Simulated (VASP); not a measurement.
# NiPt (P4/mmm) in VASP: further runs

Runs on NiPt. Level: PBEsol. Tasks: single point.

Everything below comes from runs of VASP 6.6.1. Logs are shortened: lines on timing, memory, paths and dates and some standing lists are left out, and cuts for length are marked.

## 1. The cell of the first run

It takes space group P4/mmm (No. 123, tetragonal). Conventional cell: a = 2.710 Å, b = 2.710 Å, c = 3.578 Å, α = 90.00°, β = 90.00°, γ = 90.00°. Ni (site symmetry 4/mmm) has 8 Pt at 2.62 Å and 6 Ni at 2.71 to 3.58 Å within 3.6 Å. Within 3.6 Å of Pt (site symmetry 4/mmm) lie 8 Ni at 2.62 Å and 6 Pt at 2.71 to 3.58 Å.

## 2. Single point, PBEsol, collinear spin, zero start

INCAR reads:

```
SYSTEM = NiPt
PREC = Accurate
ENCUT = 520
EDIFF = 1E-6
ISMEAR = -1
SIGMA = 0.05
LREAL = .FALSE.
LASPH = .TRUE.
NELM = 150
ALGO = Normal
ISIF = 2
LWAVE = .FALSE.
LCHARG = .TRUE.
ISPIN = 2
MAGMOM = 0 0
LORBIT = 11
NUPDOWN = 0.0
LMAXMIX = 4
GGA = PS
LELF = .TRUE.
LVHAR = .TRUE.
NBANDS = 21
```

KPOINTS reads:

```
Automatic mesh
0
G
  12 12 9
  0 0 0
```

POSCAR reads:

```
NiPt
1.0
    2.7099397900      0.0000000000      0.0000000000
    0.0000000000      2.7099397900      0.0000000000
    0.0000000000      0.0000000000      3.5783200000
Ni Pt
1 1
Direct
    0.5000000000      0.5000000000      0.5000000000
    0.0000000000      0.0000000000      0.0000000000
```

Potentials or basis: VASP PAW PBE potentials, release 64 (Ni, Pt).

The run is started by

```console
> cat potpaw_PBE.64/Ni/POTCAR potpaw_PBE.64/Pt/POTCAR > POTCAR
> mpirun -np 1 vasp_std > vasp.out
```

OUTCAR:

```text
SYSTEM = NiPt
   PREC = Accurate
   ENCUT = 520
   EDIFF = 1E-6
   ISMEAR = -1
   LREAL = .FALSE.
   LASPH = .TRUE.
   NELM = 150
   ISIF = 2
   ISPIN = 2
   LORBIT = 11
   NUPDOWN = 0.0
   GGA = PS

 ion  position               nearest neighbor table
   1  0.500  0.500  0.500-   2 2.62   2 2.62   2 2.62   2 2.62   2 2.62   2 2.62   2 2.62   2 2.62

   2  0.000  0.000  0.000-   1 2.62   1 2.62   1 2.62   1 2.62   1 2.62   1 2.62   1 2.62   1 2.62

  LATTYP: Found a simple tetragonal cell.
 ALAT       =     2.7099397900
 C/A-ratio  =     1.3204426213

  Lattice vectors:

 A1 = (   2.7099397900,   0.0000000000,   0.0000000000)
 A2 = (   0.0000000000,   2.7099397900,   0.0000000000)
 A3 = (   0.0000000000,   0.0000000000,   3.5783200000)

Analysis of symmetry for initial positions (statically):
=====================================================================
 Subroutine PRICEL returns:
 Original cell was already a primitive cell.

 Routine SETGRP: Setting up the symmetry group for a
 simple tetragonal supercell.

 Subroutine GETGRP returns: Found 16 space group operations
 (whereof 16 operations were pure point group operations)
 out of a pool of 16 trial point group operations.

The static configuration has the point symmetry D_4h.

Analysis of symmetry for dynamics (positions and initial velocities):
=====================================================================
 Subroutine PRICEL returns:
 Original cell was already a primitive cell.

 Routine SETGRP: Setting up the symmetry group for a
 simple tetragonal supercell.

 Subroutine GETGRP returns: Found 16 space group operations
 (whereof 16 operations were pure point group operations)
 out of a pool of 16 trial point group operations.

The dynamic configuration has the point symmetry D_4h.

Analysis of structural, dynamic, and magnetic symmetry:
=====================================================================
 Subroutine PRICEL returns:
 Original cell was already a primitive cell.

 Routine SETGRP: Setting up the symmetry group for a
 simple tetragonal supercell.

 Subroutine GETGRP returns: Found 16 space group operations
 (whereof 16 operations were pure point group operations)
 out of a pool of 16 trial point group operations.

The overall configuration has the point symmetry D_4h.

 Subroutine INISYM returns: Found 16 space group operations
 (whereof 16 operations are pure point group operations),
 and found     1 'primitive' translations

----------------------------------------------------------------------------------------

                                     Primitive cell

  volume of cell :      26.2784

  direct lattice vectors                    reciprocal lattice vectors
     2.709939790  0.000000000  0.000000000     0.369011889  0.000000000  0.000000000
     0.000000000  2.709939790  0.000000000     0.000000000  0.369011889  0.000000000
     0.000000000  0.000000000  3.578320000     0.000000000  0.000000000  0.279460753

  length of vectors
     2.709939790  2.709939790  3.578320000     0.369011889  0.369011889  0.279460753

  position of ions in fractional coordinates (direct lattice)
     0.500000000  0.500000000  0.500000000
     0.000000000  0.000000000  0.000000000

  ion indices of the primitive-cell ions
   primitive index   ion index
                 1           1
                 2           2

----------------------------------------------------------------------------------------

 KPOINTS: Automatic mesh

Automatic generation of k-mesh.
 Grid dimensions read from file:
 generate k-points for:   12   12    9

 Generating k-lattice:

  Cartesian coordinates                     Fractional coordinates (reciprocal lattice)
     0.030750991  0.000000000  0.000000000     0.083333333  0.000000000  0.000000000
     0.000000000  0.030750991  0.000000000     0.000000000  0.083333333  0.000000000
     0.000000000  0.000000000  0.031051195     0.000000000  0.000000000  0.111111111

  Length of vectors
     0.030750991  0.030750991  0.031051195

  Shift w.r.t. Gamma in fractional coordinates (k-lattice)
     0.000000000  0.000000000  0.000000000

 Subroutine IBZKPT returns following result:
 ===========================================

 Found    140 irreducible k-points:

 Following reciprocal coordinates:
            Coordinates               Weight
  0.000000  0.000000  0.000000      1.000000
  0.083333  0.000000  0.000000      4.000000
  0.166667  0.000000  0.000000      4.000000
  0.250000  0.000000  0.000000      4.000000
  0.333333  0.000000  0.000000      4.000000
  0.416667  0.000000  0.000000      4.000000
[... 16 lines left out ...]
  0.333333  0.333333  0.000000      4.000000
  0.416667  0.333333  0.000000      8.000000
 [... further k-points ...]
   k-points           NKPTS =    140   k-points in BZ     NKDIM =    140   number of bands    NBANDS=     21
   number of dos      NEDOS =    301   number of ions     NIONS =      2
   total plane-waves  NPLWV =  11200
   dimension x,y,z NGX =    20 NGY =   20 NGZ =   28
   dimension x,y,z NGXF=    40 NGYF=   40 NGZF=   56
   ions per type =               1   1
   NGX,Y,Z   is equivalent  to a cutoff of  12.27, 12.27, 13.01 a.u.
   NGXF,Y,Z  is equivalent  to a cutoff of  24.54, 24.54, 26.02 a.u.
 SYSTEM =  NiPt
   PREC   = accura    normal or accurate (medium, high low for compatibility)
   ISTART =      0    job   : 0-new  1-cont  2-samecut
   ICHARG =      2    charge: 1-file 2-atom 10-const
   ISPIN  =      2    spin polarized calculation?
   LNONCOLLINEAR =      F non collinear calculations
   LSORBIT =      F    spin-orbit coupling
   LASPH  =      T    aspherical Exc in radial PAW
   ENCUT  =  520.0 eV  38.22 Ry    6.18 a.u.   5.04  5.04  6.65*2*pi/ulx,y,z
   NELM   =    150;   NELMIN=  2; NELMDL= -5     # of ELM steps
   EDIFF  = 0.1E-05   stopping-criterion for ELM
   LREAL  =      F    real-space projection
   EDIFFG = 0.1E-04   stopping-criterion for IOM
   NSW    =      0    number of steps for IOM
   IBRION =     -1    ionic relax: 0-MD 1-quasi-New 2-CG
   NFREE  =      0    steps in history (QN), initial steepest desc. (CG)
   ISIF   =      2    stress and relaxation
   ISYM   =      2    0-nonsym 1-usesym 2-fastsym
   POTIM  = 0.5000    time-step for ionic-motion
   TEBEG  =    0.0;   TEEND  =   0.0 temperature during run
   PSTRESS=    0.0 pullay stress
   NELECT =      20.0000    total number of electrons
   NUPDOWN=       0.0000    fix difference up-down
   EMIN   =  10.00;   EMAX   =-10.00  energy-range for DOS
   EFERMI =   0.00;   METHOD = LEGACY
   ISMEAR =    -1;   SIGMA  =   0.05  broadening in eV -4-tet -1-fermi 0-gaus
   EFERMI_NEDOS =   21; number of points for ismear=-14 and -15
   IALGO  =     38    algorithm
   IMIX   =      4    mixing-type and parameters
     AMIX     =   0.40;   BMIX     =  1.00
     AMIX_MAG =   1.60;   BMIX_MAG =  1.00
  volume/ion in A,a.u.               =      13.14        88.67
  Fermi-wavevector in a.u.,A,eV,Ry     =   1.494693  2.824560 30.396875  2.234107
  Thomas-Fermi vector in A             =   2.606933
   LORBIT       =     11    0 simple, 1 ext, 2 COOP (PROOUT), +10 PAW based schemes
   GGA     = PS    functional components
   LHFCALC =     F    Hartree Fock is set to
   AEXX    =    0.0000 exact exchange contribution
   IVDW    =     0    specifies the selected vdW correction
   LEPSILON=     F    determine dielectric tensor
   LRPA    =     F    only Hartree local field effects (RPA)
 spin polarized calculation
  energy-cutoff  :      520.00
  volume of cell :       26.28
 maximum number of plane-waves:       718
   NGX = 11   NGY = 11   NGZ = 13

 number of electron      20.0000010 magnetization      -0.0000000

 number of electron      20.0000010 magnetization       0.0000000

 Free energy of the ion-electron system (eV)
  ---------------------------------------------------
  ext. energy  EPLUGINS =         0.00000000
  ---------------------------------------------------
  free energy    TOTEN  =       -13.26128137 eV

  energy without entropy =      -13.22965149  energy(sigma->0) =      -13.24546643

 E-fermi :  10.0679     XC(G=0): -13.4652

 val. band max:       10.0659225114   @ k =   0.3333   0.0000   0.2222
 cond. band min:      10.0715384361   @ k =   0.2500   0.0833   0.1111
 fundamental gap:      0.0056159247
 Fermi energy:        10.0679476409

 spin component 1

 k-point     1 :       0.0000    0.0000    0.0000
  band No.  band energies     occupation
      1       0.3785      1.00000
      2       4.0545      1.00000
      3       4.1243      1.00000
      4       7.2511      1.00000
      5       7.2511      1.00000
      6       8.2510      1.00000
[... 13 lines left out ...]
     20      32.2635      0.00000
     21      34.1784      0.00000
[... 529 lines left out ...]
 k-point    24 :       0.4167    0.3333    0.0000
  band No.  band energies     occupation
      1       3.8771      1.00000
      2       5.0349      1.00000
      3       5.1457      1.00000
      4       5.4175      1.00000
      5       8.0180      1.00000
      6       8.8925      1.00000
[... 13 lines left out ...]
     20      32.1881      0.00000
     21      34.3230      0.00000

 [... further k-points ...]

 spin component 2

 k-point     1 :       0.0000    0.0000    0.0000
  band No.  band energies     occupation
      1       0.3785      1.00000
      2       4.0545      1.00000
      3       4.1243      1.00000
      4       7.2511      1.00000
      5       7.2511      1.00000
      6       8.2510      1.00000
[... 13 lines left out ...]
     20      32.2635      0.00000
     21      34.1784      0.00000
[... 529 lines left out ...]
 k-point    24 :       0.4167    0.3333    0.0000
  band No.  band energies     occupation
      1       3.8771      1.00000
      2       5.0349      1.00000
      3       5.1457      1.00000
      4       5.4175      1.00000
      5       8.0180      1.00000
      6       8.8925      1.00000
[... 13 lines left out ...]
     20      32.1881      0.00000
     21      34.3230      0.00000

 [... further k-points ...]

------------------------ aborting loop because EDIFF is reached ----------------------------------------

  FORCE on cell =-STRESS in cart. coord.  units (eV):
  Direction    XX          YY          ZZ          XY          YZ          ZX
  --------------------------------------------------------------------------------------
  -------------------------------------------------------------------------------------
  Total       -1.2571587     -1.2571587     -1.1136942      0.0000000      0.0000000      0.0000000
  in kB      -76.6482488    -76.6482488    -67.9012995      0.0000000      0.0000000      0.0000000
  external PRESSURE =     -73.7325990 kB  Pullay stress =       0.0000000 kB

 VOLUME and BASIS-vectors are now :
 -----------------------------------------------------------------------------
  energy-cutoff  :      520.00
  volume of cell :       26.28
      direct lattice vectors                 reciprocal lattice vectors
     2.709939790  0.000000000  0.000000000     0.369011889  0.000000000  0.000000000
     0.000000000  2.709939790  0.000000000     0.000000000  0.369011889  0.000000000
     0.000000000  0.000000000  3.578320000     0.000000000  0.000000000  0.279460753

 POSITION                                       TOTAL-FORCE (eV/Angst)
 -----------------------------------------------------------------------------------
      1.35497      1.35497      1.78916         0.000000      0.000000      0.000000
      0.00000      0.00000      0.00000         0.000000      0.000000      0.000000
 -----------------------------------------------------------------------------------
    total drift:                               -0.000000      0.000000      0.000000

  FREE ENERGIE OF THE ION-ELECTRON SYSTEM (eV)
  ---------------------------------------------------
  free  energy   TOTEN  =       -13.2612813661 eV

  energy  without entropy=      -13.2296514947  energy(sigma->0) =      -13.24546643

 total charge

# of ion       s       p       d       tot
------------------------------------------
    1        0.436   0.463   8.331   9.231
    2        0.694   0.639   8.023   9.356
--------------------------------------------------
tot          1.130   1.102  16.354  18.586

 magnetization (x)

# of ion       s       p       d       tot
------------------------------------------
    1       -0.000  -0.000  -0.000  -0.000
    2        0.000  -0.000   0.000   0.000
--------------------------------------------------
tot         -0.000  -0.000   0.000   0.000
```

Wall time 60 s (1 thread of AMD EPYC 9R45 (Zen 5), shared host); peak memory 0.2 GiB.

Results:

- Free energy: -13.2613 eV
- Pressure: -7.4 GPa
- Net moment: 0.00 μB per cell
- Valence electrons inside the program's atomic spheres: Ni 9.23; Pt 9.36

Caveat: the cell stands under tension; the PAW data sets were made with another functional, which shifts forces and pressure a little; spin-orbit coupling is left out, which moves the levels of the heavy elements; the total moment is fixed, so each spin has its own Fermi level.

## 3. Single point, PBEsol, collinear spin, ferromagnetic start

INCAR reads:

```
PREC = Accurate ; ENCUT = 520
EDIFF = 1E-7 ; ISMEAR = -1
SIGMA = 0.05 ; LREAL = F
LASPH = T ; NELM = 150
ALGO = Normal ; ISIF = 2
LWAVE = F ; LCHARG = T
ISPIN = 2 ; MAGMOM = 0.31 0.14
LORBIT = 11 ; NUPDOWN = 0.4
LMAXMIX = 4 ; GGA = PS
LELF = T ; LVHAR = T
NBANDS = 21
```

KPOINTS reads:

```
Automatic mesh
0
Gamma
  12 12 9
```

POSCAR is that of step 2.

Potentials or basis: VASP PAW PBE potentials, release 64 (Ni, Pt).

The run is started by

```console
> cat potpaw_PBE.64/Ni/POTCAR potpaw_PBE.64/Pt/POTCAR > POTCAR
> mpirun -np 1 vasp_std > vasp.out
```

Wall time 67 s (1 thread of AMD EPYC 9R45 (Zen 5), shared host); peak memory 0.2 GiB.

Results (log left out):

- Free energy: -13.2648 eV
- Pressure: -7.1 GPa
- Net moment: 0.40 μB per cell
- Site moments: Ni +0.28; Pt +0.13 μB
- Valence electrons inside the program's atomic spheres: Ni 9.23; Pt 9.36

Stress tensor (GPa, compression positive):
```
-7.50  0.00  0.00
 0.00 -7.50  0.00
 0.00  0.00 -6.34
```

Caveat: the cell stands under tension; the PAW data sets were made with another functional, which shifts forces and pressure a little; spin-orbit coupling is left out, which moves the levels of the heavy elements; the total moment is fixed, so each spin has its own Fermi level.

(Continued in part 2 of 2.)
